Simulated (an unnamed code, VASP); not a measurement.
## Sr4Ca3Sc4Zn4Si22O61 (glassy 63SiO2-9CaO-11ZnO-11SrO-6Sc2O3 (mol %)) in two plane-wave programs

Wanted: the spread between two codes on one cell, functional and k mesh. Of the first pair: The structure shown is the start of the unnamed-code relaxation below; VASP solves that cell, so the two are compared at the walk's first step.

Calculated with the unnamed code; plane waves, with VASP 6.6.1 beside it; PBEsol.

## 1. Starting point

The cell holds 98 atoms: 22 Si, 3 Ca, 4 Zn, 4 Sr, 4 Sc and 61 O. Its edges and angles: a = 11.129 Å, b = 11.129 Å, c = 11.129 Å, α = 90.0°, β = 90.0°, γ = 90.0°. As first built, before any earlier steps moved the atoms or strained the cell (in the runner's words): 98 atoms (22 Si, 3 Ca, 4 Zn, 4 Sr, 4 Sc, 61 O) placed at random at 2.93 g/cm^3, melted at 4000 K for 10 ps at fixed volume with the Morse and Coulomb pair potential with partial charges (Pedone, Malavasi, Menziani, Cormack and Segre, J. Phys. Chem. B 110, 11780 (2006)). Quenched from 4000 K to 300 K at 25 K/ps and fixed volume, held 10 ps at zero pressure, then minimised at fixed cell.

## 2. The unnamed code: relaxation, PBEsol

The unnamed code runs on its default PAW (the set named soft_2) files.

The two programs are compared at the cell with which this relaxation starts, whose forces are those of its first step.

The input, input.yaml:

```yaml
crystal:
  lattice:
    - [11.1292, 0.0, 0.0]
    - [0.0, 11.1292, 0.0]
    - [0.0, 0.0, 11.1292]
  atoms:
    - { symbol: Si, position: [0.83944, 0.4692, 0.09681] }
    - { symbol: Si, position: [0.0493, 0.59647, 0.69186] }
    - { symbol: Si, position: [0.10789, 0.06389, 0.84286] }
    - { symbol: Si, position: [0.65501, 0.70857, 0.58124] }
    - { symbol: Si, position: [0.45778, 0.06904, 0.76055] }
    - { symbol: Si, position: [0.39963, 0.80261, 0.66531] }
    - { symbol: Si, position: [0.493, 0.45082, 0.92258] }
    - { symbol: Si, position: [0.16231, 0.55546, 0.44778] }
    - { symbol: Si, position: [0.29176, 0.62124, 0.83248] }
    - { symbol: Si, position: [0.2089, 0.63875, 0.09696] }
    - { symbol: Si, position: [0.62626, 0.87343, 0.14372] }
    - { symbol: Si, position: [0.81637, 0.92388, 0.64463] }
    - { symbol: Si, position: [0.34498, 0.21349, 0.96058] }
    - { symbol: Si, position: [0.48034, 0.62341, 0.15937] }
    - { symbol: Si, position: [0.6636, 0.06322, 0.94046] }
    - { symbol: Si, position: [0.11465, 0.0471, 0.13205] }
    - { symbol: Si, position: [0.49176, 0.0022, 0.35638] }
    - { symbol: Si, position: [0.39465, 0.23047, 0.23584] }
    - { symbol: Si, position: [0.98866, 0.92684, 0.43173] }
    - { symbol: Si, position: [0.66136, 0.25143, 0.1503] }
    - { symbol: Si, position: [0.85349, 0.15862, 0.78134] }
    - { symbol: Si, position: [0.94917, 0.81829, 0.84946] }
    - { symbol: Ca, position: [0.38439, 0.38136, 0.65463] }
    - { symbol: Ca, position: [0.29885, 0.06186, 0.533] }
    - { symbol: Ca, position: [0.91839, 0.25552, 0.32208] }
    - { symbol: Zn, position: [0.39842, 0.45728, 0.38968] }
    - { symbol: Zn, position: [0.84138, 0.01995, 0.23614] }
    - { symbol: Zn, position: [0.12524, 0.89731, 0.63742] }
    - { symbol: Zn, position: [0.63381, 0.48746, 0.39277] }
    - { symbol: Sr, position: [0.05337, 0.38955, 0.91234] }
[... 62 atom lines left out ...]
    - { symbol: O, position: [0.1001, 0.71027, 0.14627] }
    - { symbol: O, position: [0.61119, 0.46376, 0.84984] }
    - { symbol: O, position: [0.20859, 0.96246, 0.19828] }
    - { symbol: O, position: [0.44999, 0.31816, 0.94487] }
    - { symbol: O, position: [0.99668, 0.15823, 0.80891] }
    - { symbol: O, position: [0.50343, 0.55054, 0.27728] }
kpoints:
  mp_grid: { grid: [1, 1, 1] }
hamiltonian:
  xc: pbesol
scf:
  occupations: { method: fermi_dirac, width: 0.025 }
output:
  forces: true
relax:
  f_tol: 0.05
  max_steps: 150
  cell: {}
```

Launch:

```
$ dft run input.yaml --threads 4 --pin off --max-ram 8192MiB --backend cpu --events-out ev --progress --plain --runs-dir out
```

Numbers of over 12 decimals in the logs are rounded to 6 here.

The log of the run:

```text
Engine: dft, x86_64-unknown-linux-gnu
Pseudopotentials: kind: paw
Pseudopotential: Si, paw, valence charge 4, recommended cutoff 420 eV (normal), Si.paw
Pseudopotential: Ca, paw, valence charge 10, recommended cutoff 420 eV (normal), Ca.paw
Pseudopotential: Zn, paw, valence charge 12, recommended cutoff 420 eV (normal), Zn.paw
Pseudopotential: Sr, paw, valence charge 10, recommended cutoff 420 eV (normal), Sr.paw
Pseudopotential: Sc, paw, valence charge 11, recommended cutoff 420 eV (normal), Sc.paw
Pseudopotential: O, paw, valence charge 6, recommended cutoff 420 eV (normal), O.paw
Functional definition: PBEsol
  exchange = pbesol_x
  correlation = pbesol_c
Crystal: 98 atoms, lattice volume = 1378.453 Å³
Basis set: ecut = 420 eV, 26961 PW (Γ), exchange–correlation on 150×150×150 points (8 copies of the dense FFT grid, shifted against one another)
Bands: 406, of which v1, the nominal top of the filled ones, is band 308 counted from 1 (307 counted from 0)
Symmetry: 1 space group operations
Space group: P1 (ITA 1), of the structure as read, at distance tolerance 1.1e-4 Å
k-points: 1
Non-local potential: Si, projectors of the file, l = 0: 2, l = 1: 2, l = 2: 2
Non-local potential: Ca, projectors of the file, l = 0: 3, l = 1: 2, l = 2: 2
Non-local potential: Zn, projectors of the file, l = 0: 2, l = 1: 2, l = 2: 3, l = 3: 1
Non-local potential: Sr, projectors of the file, l = 0: 3, l = 1: 2, l = 2: 2
Non-local potential: Sc, projectors of the file, l = 0: 3, l = 1: 2, l = 2: 3, l = 3: 1
Non-local potential: O, projectors of the file, l = 0: 2, l = 1: 2, l = 2: 1
PAW form: soft (Blöchl's): semilocal exchange-correlation on the pseudo side does not see the compensation charge
PAW frozen core: Si, regenerated for the run's functional, and the local potential with it (the file was generated under x = pbe(κ = 0.804, μ = 0.219515), c = pbe(β = 0.066725))
PAW frozen core: Ca, regenerated for the run's functional, and the local potential with it (the file was generated under x = pbe(κ = 0.804, μ = 0.219515), c = pbe(β = 0.066725))
PAW frozen core: Zn, regenerated for the run's functional, and the local potential with it (the file was generated under x = pbe(κ = 0.804, μ = 0.219515), c = pbe(β = 0.066725))
PAW frozen core: Sr, regenerated for the run's functional, and the local potential with it (the file was generated under x = pbe(κ = 0.804, μ = 0.219515), c = pbe(β = 0.066725))
PAW frozen core: Sc, regenerated for the run's functional, and the local potential with it (the file was generated under x = pbe(κ = 0.804, μ = 0.219515), c = pbe(β = 0.066725))
PAW frozen core: O, regenerated for the run's functional, and the local potential with it (the file was generated under x = pbe(κ = 0.804, μ = 0.219515), c = pbe(β = 0.066725))
PAW one-centre angular grid: Si, 110 points (default); XC on 64 Gauss nodes
PAW one-centre angular grid: Ca, 110 points (default); XC on 64 Gauss nodes
PAW one-centre angular grid: Zn, 590 points (default); XC on 64 Gauss nodes
PAW one-centre angular grid: Sr, 110 points (default); XC on 64 Gauss nodes
PAW one-centre angular grid: Sc, 590 points (default); XC on 64 Gauss nodes
PAW one-centre angular grid: O, 110 points (default); XC on 64 Gauss nodes
Initial density: superposition of atomic densities (neutral atoms: chi_scale 0, normalization atom), corrected by the library's trained network
Initial wavefunctions: pseudopotential atomic-orbital guess
Functional: x = pbesol(κ = 0.804, μ = 0.123457), c = pbesol(β = 0.046)
SCF iter   1: F=—  HF=-88915.880353 eV  |F-HF|=—  |Δ(HF+E_count)|=         —  Δρ=1.20e-2  dr2=1.61e0  ethr=1.77e-3  ⟨swp⟩=6.0  Hψ=1913  notcnv=0  defer=81
preconditioner: auto → Resta (q_TF=auto, 2.386 Å⁻¹)  ε∞=3.8  [insulator: Δε(μ)=3.087 eV  Ē_g=14.189 eV  σ=0.025 eV  W_gap=1.00  n_scr=304 (ndim 8)  ℏωp=23.9 eV  f_vac=0.142  D(μ)=0.00/eV (n_scr^D=0)  ε∞_Penn≈3.8]
SCF iter   2: F=—  HF=-88915.461103 eV  |F-HF|=—  |Δ(HF+E_count)|=   4.19e-1  Δρ=2.50e-3  dr2=6.23e-2  ethr=2.61e-4  ⟨swp⟩=2.0  Hψ=696  notcnv=0  defer=90
SCF iter   3: F=—  HF=-88915.454584 eV  |F-HF|=—  |Δ(HF+E_count)|=   6.52e-3  Δρ=9.63e-4  dr2=1.30e-2  ethr=1.01e-5  ⟨swp⟩=3.0  Hψ=630  notcnv=0  defer=90
SCF iter   4: F=—  HF=-88915.456205 eV  |F-HF|=—  |Δ(HF+E_count)|=   1.62e-3  Δρ=5.11e-4  dr2=4.07e-3  ethr=2.12e-6  ⟨swp⟩=2.0  Hψ=538  notcnv=0  defer=90
SCF iter   5: F=—  HF=-88915.456640 eV  |F-HF|=—  |Δ(HF+E_count)|=   4.35e-4  Δρ=1.68e-4  dr2=4.62e-4  ethr=6.60e-7  ⟨swp⟩=2.0  Hψ=530  notcnv=0  defer=90
SCF iter   6: F=—  HF=-88915.456726 eV  |F-HF|=—  |Δ(HF+E_count)|=   8.52e-5  Δρ=8.36e-5  dr2=1.03e-4  ethr=7.50e-8  ⟨swp⟩=2.0  Hψ=532  notcnv=0  defer=90
[...]
atom  97  O      0.00272228    -0.00252886    -0.00143881
  atom  98  O      0.00283040    -0.00779921     0.00900753
  max |Σ_I F_I| component: 3.02e-5 eV/Å
--- Stress (GPa, compression-positive) ---
       -0.015114       0.003227      -0.001192
        0.003227      -0.016212      -0.003339
       -0.001192      -0.003339      -0.015101
  P = ⅓ Tr σ = -0.0155 GPa (-0.155 kbar)
--- Relaxed structure (23 steps of the walk, 21 accepted, 2 SCFs on fresh bases) ---
  F+E_penalty+E_count = -88921.21660135 eV   max|allowed force component| = 2.394e-2 eV/Å   (the final SCF, on the basis selected at the relaxed cell)
  cell:  # Å, volume = 1318.9690 Å³
    - [11.166398, -0.109048, -0.032812]
    - [-0.109048, 10.579770, -0.077304]
    - [-0.032812, -0.077304, 11.166444]
  atoms:
    - { symbol: Si, position: [0.848889, 0.471704, 0.101208] }
    - { symbol: Si, position: [0.061837, 0.599965, 0.695035] }
    - { symbol: Si, position: [0.123205, 0.100174, 0.839126] }
    - { symbol: Si, position: [0.652535, 0.704461, 0.601193] }
    - { symbol: Si, position: [0.470638, 0.073918, 0.765786] }
    - { symbol: Si, position: [0.401519, 0.799561, 0.668673] }
    - { symbol: Si, position: [0.494597, 0.457150, 0.927735] }
    - { symbol: Si, position: [0.156961, 0.523670, 0.453447] }
    - { symbol: Si, position: [0.288185, 0.633473, 0.841131] }
    - { symbol: Si, position: [0.214964, 0.627651, 0.097564] }
    - { symbol: Si, position: [0.632994, 0.866654, 0.142497] }
    - { symbol: Si, position: [0.819463, 0.911284, 0.650809] }
    - { symbol: Si, position: [0.342292, 0.214902, 0.934322] }
    - { symbol: Si, position: [0.478490, 0.613356, 0.167569] }
    - { symbol: Si, position: [0.675070, 0.067933, 0.944047] }
    - { symbol: Si, position: [0.099031, 0.049569, 0.126052] }
    - { symbol: Si, position: [0.455136, -0.00215057, 0.323410] }
    - { symbol: Si, position: [0.392221, 0.245179, 0.211830] }
    - { symbol: Si, position: [0.985773, 0.928972, 0.432518] }
    - { symbol: Si, position: [0.664213, 0.255893, 0.159046] }
    - { symbol: Si, position: [0.860198, 0.160959, 0.782511] }
    - { symbol: Si, position: [0.972088, 0.830206, 0.844647] }
    - { symbol: Ca, position: [0.382695, 0.382140, 0.664847] }
    - { symbol: Ca, position: [0.326616, 0.033063, 0.535497] }
    - { symbol: Ca, position: [0.910256, 0.268446, 0.338972] }
    - { symbol: Zn, position: [0.390326, 0.464637, 0.401052] }
    - { symbol: Zn, position: [0.838728, 0.021606, 0.231081] }
    - { symbol: Zn, position: [0.140790, 0.893390, 0.646562] }
    - { symbol: Zn, position: [0.631859, 0.486092, 0.416362] }
    - { symbol: Sr, position: [0.058618, 0.398799, 0.920599] }
    - { symbol: Sr, position: [0.882243, 0.598319, 0.393772] }
    - { symbol: Sr, position: [0.722523, 0.703327, 0.929187] }
    - { symbol: Sr, position: [0.637926, 0.219397, 0.526752] }
    - { symbol: Sc, position: [0.200476, 0.818197, 0.317756] }
    - { symbol: Sc, position: [0.137231, 0.362690, 0.215876] }
    - { symbol: Sc, position: [0.782430, 0.466275, 0.786056] }
    - { symbol: Sc, position: [0.951259, 0.783996, 0.148561] }
    - { symbol: O, position: [0.361806, 0.888523, 0.363232] }
    - { symbol: O, position: [0.516835, 0.057827, 0.441491] }
    - { symbol: O, position: [0.052126, 0.749345, 0.741352] }
    - { symbol: O, position: [0.850855, 0.488914, 0.954806] }
    - { symbol: O, position: [0.534904, 0.281516, 0.221192] }
    - { symbol: O, position: [0.690490, 0.652695, 0.471779] }
    - { symbol: O, position: [0.061269, 0.593662, 0.549680] }
    - { symbol: O, position: [0.194247, 0.559849, 0.747868] }
    - { symbol: O, position: [0.962100, 0.386768, 0.140380] }
    - { symbol: O, position: [0.941248, 0.757172, 0.964663] }
    - { symbol: O, position: [0.482215, 0.499962, 0.066063] }
    - { symbol: O, position: [0.852738, 0.611108, 0.166064] }
    - { symbol: O, position: [0.453523, 0.943413, 0.687783] }
    - { symbol: O, position: [0.983751, 0.811535, 0.334925] }
    - { symbol: O, position: [0.813952, 0.097126, 0.908016] }
    - { symbol: O, position: [0.775749, 0.389976, 0.418725] }
    - { symbol: O, position: [0.690486, 0.857932, 0.607633] }
    - { symbol: O, position: [0.389324, 0.526046, 0.848153] }
    - { symbol: O, position: [0.751954, 0.174203, 0.241169] }
    - { symbol: O, position: [0.390363, 0.077733, 0.888380] }
    - { symbol: O, position: [0.575321, 0.723595, 0.115757] }
    - { symbol: O, position: [0.089510, 0.183899, 0.202322] }
    - { symbol: O, position: [0.631380, 0.176766, 0.035138] }
    - { symbol: O, position: [0.723456, 0.394483, 0.133057] }
[...]
- { symbol: O, position: [0.221424, 0.246988, 0.856913] }
    - { symbol: O, position: [0.766739, 0.854817, 0.194353] }
    - { symbol: O, position: [0.112466, 0.702589, 0.166584] }
    - { symbol: O, position: [0.622745, 0.490157, 0.874830] }
    - { symbol: O, position: [0.179240, 0.947343, 0.192837] }
    - { symbol: O, position: [0.452651, 0.312540, 0.894599] }
    - { symbol: O, position: [1.003230, 0.195892, 0.806942] }
    - { symbol: O, position: [0.506220, 0.562722, 0.299023] }
```

Elapsed: 4.3 min, on 4 threads of Intel Xeon Platinum 8488C (Sapphire Rapids), shared host; peak memory 2 GiB.

## 3. VASP: single point, PBEsol, start cell, pair 1

The same cell, functional, mesh and smearing now go to VASP, with its own data sets.

Lines of VASP's logs that name or quote its potential files are left out.

The input, INCAR:

```
SYSTEM = Sr4Ca3Sc4Zn4Si22O61
PREC = Accurate
ENCUT = 520
EDIFF = 1E-06
NELM = 120
ISMEAR = -1
SIGMA = 0.025
LREAL = Auto
ALGO = Normal
GGA = PS
NBANDS = 376
LASPH = .TRUE.
LORBIT = 11
LWAVE = .FALSE.
LCHARG = .FALSE.
ISIF = 2
GGA_COMPAT = .FALSE.
EFERMI = MIDGAP
NCORE = 2
```

The input, POSCAR:

```
Sr4Ca3Sc4Zn4Si22O61
1.0
   11.1292000000      0.0000000000      0.0000000000
    0.0000000000     11.1292000000      0.0000000000
    0.0000000000      0.0000000000     11.1292000000
Si Ca Zn Sr Sc O
22 3 4 4 4 61
Direct
    0.8394403910      0.4691981454      0.0968083959
    0.0493027351      0.5964669518      0.6918556590
    0.1078873594      0.0638859936      0.8428638177
    0.6550066492      0.7085684506      0.5812367466
    0.4577777378      0.0690435970      0.7605488265
    0.3996333968      0.8026093520      0.6653128706
    0.4930003954      0.4508230601      0.9225820364
    0.1623117565      0.5554577148      0.4477770190
    0.2917640082      0.6212396219      0.8324767279
    0.2089009093      0.6387521116      0.0969611473
    0.6262624447      0.8734320526      0.1437210222
    0.8163659562      0.9238759300      0.6446285447
    0.3449843655      0.2134924343      0.9605811738
    0.4803400065      0.6234140819      0.1593735399
    0.6635966646      0.0632210761      0.9404629264
    0.1146533444      0.0471013191      0.1320490242
    0.4917604140      0.0022014161      0.3563778169
    0.3946465155      0.2304658017      0.2358390540
    0.9886604608      0.9268411027      0.4317291450
    0.6613593070      0.2514286741      0.1502983143
    0.8534935126      0.1586187686      0.7813409769
    0.9491697516      0.8182888258      0.8494590806
    0.3843942062      0.3813571506      0.6546292636
    0.2988534666      0.0618642849      0.5330032707
    0.9183858678      0.2555170183      0.3220806527
    0.3984203716      0.4572835424      0.3896776049
    0.8413812314      0.0199475254      0.2361355713
    0.1252381124      0.8973061855      0.6374222765
    0.6338101571      0.4874564209      0.3927685728
    0.0533731086      0.3895518097      0.9123387126
[... 62 atom lines left out ...]
    0.1000970420      0.7102666858      0.1462728678
    0.6111939762      0.4637619955      0.8498364662
    0.2085864213      0.9624591166      0.1982801998
    0.4499874205      0.3181630306      0.9448657585
    0.9966843978      0.1582323977      0.8089080976
    0.5034324120      0.5505427165      0.2772795888
```

The input, KPOINTS:

```
Automatic mesh
0
Gamma
1 1 1
0 0 0
```

The projector-augmented-wave data sets are Si, Ca_sv, Zn, Sr_sv, Sc_sv and O (PBE family, release 64).

Launch:

```
$ mpirun -np 8 vasp_gam
```

The log of the run:

```text
[banner, memory and clock lines left out]
running    8 mpi-ranks, on    1 nodes
[...]
|                                                                             |
|               ----> ADVICE to this user running VASP <----                  |
|                                                                             |
|     You enforced a specific xc type in the INCAR file but a different       |
|     [... a line on the potential file left out ...]
|     I HOPE YOU KNOW WHAT YOU ARE DOING!                                     |
|                                                                             |

 LDA part: xc-table for (Slater+PW92), standard interpolation
 POSCAR, INCAR and KPOINTS ok, starting setup
[...]
entering main loop
       N       E                     dE             d eps       ncg     rms          rms(c)
DAV:   1     0.949005000579E+04    0.94901E+04   -0.32690E+05   752   0.177E+03
DAV:   2     0.696129651905E+03   -0.87939E+04   -0.84834E+04   840   0.516E+02
DAV:   3    -0.723616896767E+03   -0.14197E+04   -0.13603E+04   832   0.223E+02
DAV:   4    -0.864725219047E+03   -0.14111E+03   -0.13953E+03  1216   0.859E+01
[...]
DAV:  20    -0.757295493952E+03   -0.54983E-05   -0.34880E-05  1192   0.192E-02    0.861E-03
DAV:  21    -0.757295497863E+03   -0.39107E-05   -0.86063E-06   752   0.100E-02    0.453E-03
DAV:  22    -0.757295498474E+03   -0.61077E-06   -0.51025E-06   840   0.762E-03
   1 F= -.75729550E+03 E0= -.75729550E+03  d E =0.000000E+00
```

Parts of OUTCAR (step 3):

```text
  Total       19.8575150     -3.3427532     10.8869008     -0.5697908     -5.5713890     -1.2012582
  in kB       23.0804165     -3.8852866     12.6538595     -0.6622686     -6.4756329     -1.3962240
  external PRESSURE =      10.6163298 kB  Pullay stress =       0.0000000 kB

 POSITION                                       TOTAL-FORCE (eV/Angst)
 -----------------------------------------------------------------------------------
      9.34230      5.22180      1.07740        -0.082979     -1.188157      0.272444
      0.54870      6.63820      7.69980         0.552293      1.021461      0.757115
      1.20070      0.71100      9.38040        -0.961001     -0.971075      0.471209
      7.28970      7.88580      6.46870         0.395069      0.301272      1.935769
      5.09470      0.76840      8.46430        -0.185713      0.270442      1.808771
      4.44760      8.93240      7.40440        -0.228357     -0.261644      1.105071
      5.48670      5.01730     10.26760        -1.592294      0.537773      1.232333
      1.80640      6.18180      4.98340         0.044646     -0.420830      0.037936
      3.24710      6.91390      9.26480         0.058628      0.379664      0.487034
      2.32490      7.10880      1.07910         1.374619     -1.313187     -0.706276
      6.96980      9.72060      1.59950        -0.933682      1.306934      0.181197
[...]
6.54230      0.49750      4.95880         1.761893      1.318312      1.934244
      0.05500      7.98050      8.44860         0.155726      0.317821     -0.405833
[...]
-----------------------------------------------------------------------------------
    total drift:                                0.010325      0.008950     -0.002141

  FREE ENERGIE OF THE ION-ELECTRON SYSTEM (eV)
  ---------------------------------------------------
  free  energy   TOTEN  =      -757.2954984736 eV

  energy  without entropy=     -757.2954984736  energy(sigma->0) =     -757.29549847

[... 3 further parts left out ...]
[key lines of the parts left out:]
E-fermi :   3.3076
```

The run ends at a pressure of 1.06 GPa, with forces up to 2.9 eV/Å.

## 4. Differences

Known differences besides the potentials themselves: the cutoff is 420 eV in the unnamed code and 520 eV in VASP (PREC = Accurate, projectors in real space); the unnamed code makes its cores anew for this functional, VASP keeps those of its PBE data sets. Total energies have different zeros and are not compared.

Forces on 8 of the 98 atoms, those with the largest forces and the largest differences (eV/Å; atoms numbered as in POSCAR):

| atom | unnamed code x, y, z | VASP x, y, z |
| --- | --- | --- |
| O39 | 1.637, 1.275, 1.825 | 1.762, 1.318, 1.934 |
| O47 | -1.210, -1.059, 2.305 | -1.238, -1.102, 2.406 |
| O51 | -0.506, -1.982, -1.415 | -0.525, -2.068, -1.456 |
| O72 | -0.309, 1.293, -1.813 | -0.324, 1.392, -1.895 |
| O77 | -1.171, 2.368, -0.544 | -1.210, 2.487, -0.530 |
| O91 | -2.211, 0.755, -0.796 | -2.312, 0.795, -0.873 |
| O93 | -1.851, 1.662, 1.030 | -1.928, 1.721, 1.072 |
| O94 | 2.269, 0.443, -1.344 | 2.346, 0.453, -1.393 |

The forces differ by 40 meV/Å r.m.s., which is 4.3 % of the r.m.s. force of 0.933 eV/Å (both taken over all components).

## 5. The unnamed code: relaxation, PBEsol

This run makes the geometry at which the two programs are then compared. The cell compared in this pair holds 1318.97 Å³, against 1378.45 Å³ for the pair before.

The structure compared here is the end of the unnamed-code relaxation.

This is the run of step 2 again, met here at its other cell.

(Continued in part 2 of 2.)

[Lines on the potential files, build, host, timing and source positions are cut from VASP's logs without a mark.]

[Logs are printed without paths, hosts, clocks, repeated set-up lines and the standing remarks that a program may print on its own settings, such as how far it seeks lower states.]

[Hosts, paths, dates, database ids (printed as entryN), source tags and the programs' standing remarks are cut or masked in the printed files.]

[VASP runs that did not converge can be left out without a line of their own.]
